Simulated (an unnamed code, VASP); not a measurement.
**TaC in two plane-wave programs**

One calculation is typed for both programs; each brings its own data sets. How far apart do they land? The cell is taken from a series of runs on this material, whose earlier steps may have relaxed, scaled, displaced or heated it; both programs get it as it stands.

Calculated with the unnamed code; plane waves, with VASP 6.6.1 beside it; PBEsol.

**1. Set-up**

Symmetry: I4/mmm, No. 139, tetragonal system. The conventional cell has a = 3.045 Å, b = 3.045 Å, c = 4.480 Å, α = 90.00°, β = 90.00°, γ = 90.00°. Nearest to C lie 6 Ta at 2.15 to 2.24 Å. Nearest to Ta lie 6 C at 2.15 to 2.24 Å. Farther neighbours are not listed.

As a file:

```xyz
2
Lattice="0.0000 2.1532 2.2402 2.1532 0.0000 2.2402 2.1532 2.1532 0.0000" Properties=species:S:1:pos:R:3 pbc="T T T"
C     2.1532    2.1532    2.2402
Ta    0.0000    0.0000    0.0000
```

**2. VASP: zone-centre phonons, PBEsol, pair 1**

Second derivatives magnify differences that forces hide, and they need a tight electronic threshold.

Lines of VASP's logs that name or quote its potential files are left out.

Contents of INCAR:

```
SYSTEM = TaC
PREC = Accurate
ENCUT = 600
EDIFF = 1E-08
NELM = 120
ISMEAR = 1
SIGMA = 0.2
LREAL = .FALSE.
ALGO = Normal
GGA = PS
NBANDS = 13
LASPH = .TRUE.
LORBIT = 11
LWAVE = .FALSE.
LCHARG = .FALSE.
ISIF = 2
IBRION = 8
GGA_COMPAT = .FALSE.
KPAR = 2
```

Contents of POSCAR:

```
TaC
1.0
    0.0000000000      2.1531685692      2.2401530737
    2.1531685692      0.0000000000      2.2401530737
    2.1531685692      2.1531685692      0.0000000000
C Ta
1 1
Direct
    0.5000000000      0.5000000000      0.5000000000
    0.0000000000      0.0000000000      0.0000000000
```

Contents of KPOINTS:

```
Automatic mesh
0
Gamma
16 16 16
0 0 0
```

Potentials, in the order of the species: C and Ta_pv (PBE family, release 64).

Started as:

```
> mpirun -np 2 vasp_std
```

Numbers of over 12 decimals in the logs are rounded to 6 here.

Output:

```text
[banner, memory and clock lines left out]
running    2 mpi-ranks, on    1 nodes
 distrk:  each k-point on    1 cores,    2 groups
 distr:  one band on    1 cores,    1 groups

 POSCAR found type information on POSCAR C Ta
 POSCAR found :  2 types and       2 ions
|                                                                             |
|               ----> ADVICE to this user running VASP <----                  |
|                                                                             |
|     You enforced a specific xc type in the INCAR file but a different       |
|     [... a line on the potential file left out ...]
|     I HOPE YOU KNOW WHAT YOU ARE DOING!                                     |
|                                                                             |

 LDA part: xc-table for (Slater+PW92), standard interpolation
 POSCAR, INCAR and KPOINTS ok, starting setup
 FFT: planning ... GRIDC
 FFT: planning ... GRID_SOFT
 FFT: planning ... GRID
 WAVECAR not read
 entering main loop
       N       E                     dE             d eps       ncg     rms          rms(c)
DAV:   1     0.879266437922E+02    0.87927E+02   -0.87298E+03  9074   0.127E+03
DAV:   2    -0.236729860723E+02   -0.11160E+03   -0.10655E+03 10842   0.322E+02
DAV:   3    -0.266340156985E+02   -0.29610E+01   -0.29277E+01 11112   0.466E+01
DAV:   4    -0.266544941880E+02   -0.20478E-01   -0.20461E-01 10034   0.414E+00
DAV:   5    -0.266546250281E+02   -0.13084E-03   -0.13084E-03 11121   0.301E-01    0.280E+01
DAV:   6    -0.234595490413E+02    0.31951E+01   -0.80153E+00 10540   0.262E+01    0.109E+01
DAV:   7    -0.234289865390E+02    0.30563E-01   -0.41403E-01 10689   0.501E+00    0.670E+00
DAV:   8    -0.234011061981E+02    0.27880E-01   -0.82762E-02 10704   0.212E+00    0.112E+00
DAV:   9    -0.233966705400E+02    0.44357E-02   -0.12256E-02 10564   0.719E-01    0.129E-01
DAV:  10    -0.233966337976E+02    0.36742E-04   -0.67566E-04 11147   0.319E-01    0.550E-02
DAV:  11    -0.233966126543E+02    0.21143E-04   -0.48909E-05 10819   0.759E-02    0.854E-03
DAV:  12    -0.233966123629E+02    0.29140E-06   -0.36535E-06 10924   0.187E-02    0.277E-03
DAV:  13    -0.233966120986E+02    0.26434E-06   -0.12598E-07 10775   0.291E-03    0.218E-03
DAV:  14    -0.233966121056E+02   -0.70197E-08   -0.14977E-08  7865   0.130E-03
   1 F= -.23396612E+02 E0= -.23396341E+02  d E =-.813946E-03
 Linear response reoptimize wavefunctions to high precision
DAV:   1    -0.233966121045E+02    0.11169E-08   -0.86527E-10  7900   0.312E-04
DAV:   2    -0.233966121045E+02   -0.22965E-10   -0.15192E-10  4792   0.118E-04
 Linear response DOF=           4
 Linear response progress:
  Degree of freedom:   1/  4
       N       E                     dE             d eps       ncg     rms          rms(c)
RMM:   1    -0.127767442869E+00   -0.12777E+00    0.20353E-02 35425   0.226E+00
RMM:   2    -0.121873632911E+00    0.58938E-02   -0.38003E-03 27849   0.434E-01    0.164E-01
RMM:   3    -0.122168280530E+00   -0.29465E-03   -0.98669E-04 24646   0.199E-01    0.773E-02
RMM:   4    -0.123099828779E+00   -0.93155E-03   -0.50865E-04 26070   0.137E-01    0.177E-02
RMM:   5    -0.123148737936E+00   -0.48909E-04   -0.20502E-05 28816   0.355E-02    0.375E-03
RMM:   6    -0.123165605169E+00   -0.16867E-04   -0.17946E-06 29473   0.814E-03    0.142E-03
RMM:   7    -0.123157327815E+00    0.82774E-05   -0.16799E-07 29456   0.236E-03    0.237E-04
RMM:   8    -0.123159991805E+00   -0.26640E-05   -0.26387E-08 29942   0.767E-04    0.122E-04
RMM:   9    -0.123158673917E+00    0.13179E-05    0.61322E-09 29376   0.295E-04    0.140E-05
RMM:  10    -0.123158660469E+00    0.13449E-07   -0.21565E-08 33098   0.898E-05    0.733E-06
RMM:  11    -0.123158713900E+00   -0.53431E-07   -0.20528E-09 31157   0.297E-05    0.140E-06
RMM:  12    -0.123158727536E+00   -0.13637E-07    0.27334E-10 30198   0.119E-05    0.962E-07
RMM:  13    -0.123158728117E+00   -0.58103E-09   -0.17997E-09 21205   0.579E-06    0.453E-07
 first order change of Fermi-energy   0.48209E-04
 force on displaced ion       1 direction 1 : -18.665   0.000   0.000
 Linear response progress:
  Degree of freedom:   2/  4
       N       E                     dE             d eps       ncg     rms          rms(c)
RMM:   1    -0.122841804840E+00   -0.12284E+00    0.41664E-02 20045   0.209E+00
RMM:   2    -0.119554448571E+00    0.32874E-02   -0.30509E-03 15570   0.385E-01    0.152E-01
RMM:   3    -0.119855853811E+00   -0.30141E-03   -0.79511E-04 13624   0.177E-01    0.713E-02
RMM:   4    -0.120728877711E+00   -0.87302E-03   -0.45015E-04 14219   0.128E-01    0.158E-02
RMM:   5    -0.120750221400E+00   -0.21344E-04   -0.16437E-05 16256   0.311E-02    0.319E-03
RMM:   6    -0.120758567405E+00   -0.83460E-05   -0.12371E-06 16209   0.697E-03    0.985E-04
RMM:   7    -0.120750660719E+00    0.79067E-05   -0.15948E-07 16618   0.212E-03    0.214E-04
RMM:   8    -0.120752572582E+00   -0.19119E-05   -0.24438E-08 16730   0.651E-04    0.102E-04
RMM:   9    -0.120751483575E+00    0.10890E-05   -0.17335E-08 16234   0.260E-04    0.133E-05
RMM:  10    -0.120751391319E+00    0.92256E-07   -0.11299E-09 18348   0.818E-05    0.774E-06
RMM:  11    -0.120751464147E+00   -0.72828E-07   -0.69968E-09 16825   0.288E-05    0.181E-06
RMM:  12    -0.120751487361E+00   -0.23214E-07    0.12103E-09 16806   0.121E-05    0.869E-07
RMM:  13    -0.120751484772E+00    0.25884E-08   -0.20209E-09 11740   0.589E-06    0.157E-07
 first order change of Fermi-energy   0.12548E-03
 force on displaced ion       1 direction 3 :   0.000   0.000 -10.875
 Linear response progress:
  Degree of freedom:   3/  4
       N       E                     dE             d eps       ncg     rms          rms(c)
RMM:   1    -0.136838440110E+00   -0.13684E+00    0.11021E+01 16631   0.265E+01
RMM:   2    -0.166940275618E+00   -0.30102E-01   -0.26166E-02 24691   0.156E+00    0.132E-01
RMM:   3    -0.165914030828E+00    0.10262E-02   -0.20859E-03 29722   0.364E-01    0.654E-02
RMM:   4    -0.165105524416E+00    0.80851E-03   -0.29193E-04 31615   0.138E-01    0.210E-02
RMM:   5    -0.164874422943E+00    0.23110E-03   -0.24808E-05 32336   0.307E-02    0.529E-03
RMM:   6    -0.164851611945E+00    0.22811E-04   -0.51113E-06 31256   0.106E-02    0.105E-03
RMM:   7    -0.164847324964E+00    0.42870E-05   -0.41175E-07 33086   0.341E-03    0.336E-04
RMM:   8    -0.164848450875E+00   -0.11259E-05   -0.68586E-08 33107   0.139E-03    0.112E-04
RMM:   9    -0.164849693940E+00   -0.12431E-05   -0.28972E-07 31076   0.677E-04    0.313E-05
RMM:  10    -0.164849937879E+00   -0.24394E-06   -0.14950E-07 33305   0.348E-04    0.156E-05
RMM:  11    -0.164850093089E+00   -0.15521E-06   -0.80302E-08 34379   0.185E-04    0.199E-06
RMM:  12    -0.164850097058E+00   -0.39693E-08   -0.38860E-08 33886   0.104E-04    0.193E-06
 first order change of Fermi-energy   0.81001E-04
 force on displaced ion       2 direction 1 : -18.668   0.000   0.000
 Linear response progress:
  Degree of freedom:   4/  4
       N       E                     dE             d eps       ncg     rms          rms(c)
RMM:   1    -0.143022764609E+00   -0.14302E+00    0.10529E+01  9497   0.259E+01
RMM:   2    -0.171456646992E+00   -0.28434E-01   -0.26596E-02 13827   0.158E+00    0.103E-01
RMM:   3    -0.170656470266E+00    0.80018E-03   -0.19290E-03 16724   0.341E-01    0.524E-02
RMM:   4    -0.169962384599E+00    0.69409E-03   -0.21713E-04 17722   0.114E-01    0.188E-02
RMM:   5    -0.169705540553E+00    0.25684E-03   -0.20181E-05 17939   0.268E-02    0.402E-03
RMM:   6    -0.169702386127E+00    0.31544E-05   -0.31703E-06 17176   0.956E-03    0.873E-04
RMM:   7    -0.169702764129E+00   -0.37800E-06    0.15611E-07 18553   0.301E-03    0.317E-04
RMM:   8    -0.169702784958E+00   -0.20829E-07   -0.54787E-07 17947   0.120E-03    0.102E-04
RMM:   9    -0.169703890331E+00   -0.11054E-05   -0.28036E-07 17548   0.549E-04    0.285E-05
RMM:  10    -0.169704104537E+00   -0.21421E-06   -0.16467E-07 18598   0.264E-04    0.116E-05
RMM:  11    -0.169704213860E+00   -0.10932E-06   -0.26955E-08 19359   0.136E-04    0.232E-06
RMM:  12    -0.169704233662E+00   -0.19802E-07   -0.25987E-08 18883   0.767E-05    0.138E-06
RMM:  13    -0.169704250197E+00   -0.16535E-07    0.56918E-09 17898   0.454E-05    0.109E-06
RMM:  14    -0.169704351939E+00   -0.10174E-06   -0.21301E-09 16563   0.380E-05    0.548E-06
RMM:  15    -0.169704261667E+00    0.90272E-07    0.87230E-09 16215   0.282E-05    0.766E-07
RMM:  16    -0.169704274278E+00   -0.12612E-07    0.15027E-09 13972   0.145E-05    0.179E-07
RMM:  17    -0.169704277559E+00   -0.32806E-08    0.41061E-09  8545   0.101E-05    0.117E-07
 first order change of Fermi-energy  -0.97739E-05
 force on displaced ion       2 direction 3 :   0.000   0.000 -10.876
 Linear response finished
```

From OUTCAR (step 2):

```text
ion  position               nearest neighbor table
   1  0.500  0.500  0.500-   2 2.15   2 2.15   2 2.15   2 2.15   2 2.24   2 2.24
   2  0.000  0.000  0.000-   1 2.15   1 2.15   1 2.15   1 2.15   1 2.24   1 2.24

  LATTYP: Found a body centered tetragonal cell.
 ALAT       =     3.0450401926
 C/A-ratio  =     1.4713454877

 Subroutine GETGRP returns: Found 16 space group operations
 (whereof 16 operations were pure point group operations)

The static configuration has the point symmetry D_4h.

 Found    349 irreducible k-points:

   k-points           NKPTS =    349   k-points in BZ     NKDIM =    349   number of bands    NBANDS=     13

   dimension x,y,z NGX =    28 NGY =   28 NGZ =   24
   dimension x,y,z NGXF=    56 NGYF=   56 NGZF=   48

   ENCUT  =  600.0 eV  44.10 Ry    6.64 a.u.   6.21  6.21  6.08*2*pi/ulx,y,z

   NELECT =      15.0000    total number of electrons

 k-points in reciprocal lattice and weights: Automatic mesh
   0.00000000  0.00000000  0.00000000       0.000
   0.06250000  0.00000000  0.00000000       0.002
   0.12500000  0.00000000  0.00000000       0.002
   0.18750000  0.00000000  0.00000000       0.002
   0.25000000  0.00000000  0.00000000       0.002
   0.31250000  0.00000000  0.00000000       0.002
   0.37500000  0.00000000  0.00000000       0.002
   0.43750000  0.00000000  0.00000000       0.002
   0.50000000  0.00000000  0.00000000       0.001
[...]
-0.31250000  0.18750000  0.50000000       0.001
  -0.25000000  0.25000000  0.50000000       0.000

 average (electrostatic) potential at core
       1 -46.2719       2 -34.1373

  Total        4.2619064      4.2619064      0.1143282      0.0000000     -0.0000000      0.0000000
  in kB      328.7386277    328.7386277      8.8186111      0.0000000     -0.0000000      0.0000000
  external PRESSURE =     222.0986222 kB  Pullay stress =       0.0000000 kB

  energy-cutoff  :      600.00
  volume of cell :       20.77
      direct lattice vectors                 reciprocal lattice vectors
     0.000000000  2.153168569  2.240153074    -0.232215911  0.232215911  0.223199033
     2.153168569  0.000000000  2.240153074     0.232215911 -0.232215911  0.223199033
     2.153168569  2.153168569  0.000000000     0.232215911  0.232215911 -0.223199033

 POSITION                                       TOTAL-FORCE (eV/Angst)
 -----------------------------------------------------------------------------------
      2.15317      2.15317      2.24015        -0.000000     -0.000000      0.000000
      0.00000      0.00000      0.00000         0.000000      0.000000     -0.000000
 -----------------------------------------------------------------------------------
    total drift:                                0.000000      0.000000      0.000000

 Eigenvectors and eigenvalues of the dynamical matrix
 ----------------------------------------------------

   1 f  =   20.124597 THz   126.446573 2PiTHz  671.284302 cm-1    83.228609 meV
             X         Y         Z           dx          dy          dz
      2.153169  2.153169  2.240153    -0.968372    0.000000    0.000000
      0.000000  0.000000  0.000000     0.249511    0.000000    0.000000

   2 f  =   20.124597 THz   126.446573 2PiTHz  671.284302 cm-1    83.228609 meV
             X         Y         Z           dx          dy          dz
      2.153169  2.153169  2.240153     0.000000    0.968372    0.000000
      0.000000  0.000000  0.000000     0.000000   -0.249511    0.000000

   3 f  =   15.361242 THz    96.517532 2PiTHz  512.395889 cm-1    63.528965 meV
             X         Y         Z           dx          dy          dz
      2.153169  2.153169  2.240153     0.000000   -0.000000    0.968372
      0.000000  0.000000  0.000000     0.000000   -0.000000   -0.249511

   4 f/i=    0.000291 THz     0.001826 2PiTHz    0.009694 cm-1     0.001202 meV
             X         Y         Z           dx          dy          dz
      2.153169  2.153169  2.240153     0.000000   -0.000000    0.249511
      0.000000  0.000000  0.000000     0.000000   -0.000000    0.968372

   5 f/i=    0.000399 THz     0.002504 2PiTHz    0.013295 cm-1     0.001648 meV
             X         Y         Z           dx          dy          dz
      2.153169  2.153169  2.240153     0.249511    0.000000    0.000000
      0.000000  0.000000  0.000000     0.968372    0.000000    0.000000

   6 f/i=    0.000399 THz     0.002504 2PiTHz    0.013295 cm-1     0.001648 meV
             X         Y         Z           dx          dy          dz
      2.153169  2.153169  2.240153     0.000000    0.249511    0.000000
      0.000000  0.000000  0.000000     0.000000    0.968372    0.000000

 ELASTIC MODULI CONTR FROM IONIC RELAXATION (kBar)
 Direction    XX          YY          ZZ          XY          YZ          ZX
 --------------------------------------------------------------------------------
 XX           0.0000      0.0000      0.0000      0.0000      0.0000      0.0000
 YY           0.0000      0.0000      0.0000      0.0000      0.0000      0.0000
 ZZ           0.0000      0.0000      0.0000      0.0000      0.0000      0.0000
 XY           0.0000      0.0000      0.0000      0.0000      0.0000      0.0000
 YZ           0.0000      0.0000      0.0000      0.0000      0.0000      0.0000
 ZX           0.0000      0.0000      0.0000      0.0000      0.0000      0.0000
 --------------------------------------------------------------------------------
```

(Continued in part 2 of 2.)

[Lines on the potential files, build, host, timing and source positions are cut from VASP's logs without a mark.]

[Logs are printed without paths, hosts, clocks, repeated set-up lines and the standing remarks that a program may print on its own settings, such as how far it seeks lower states.]

[Hosts, paths, dates, database ids (printed as entryN), source tags and the programs' standing remarks are cut or masked in the printed files.]

[VASP runs that did not converge can be left out without a line of their own.]
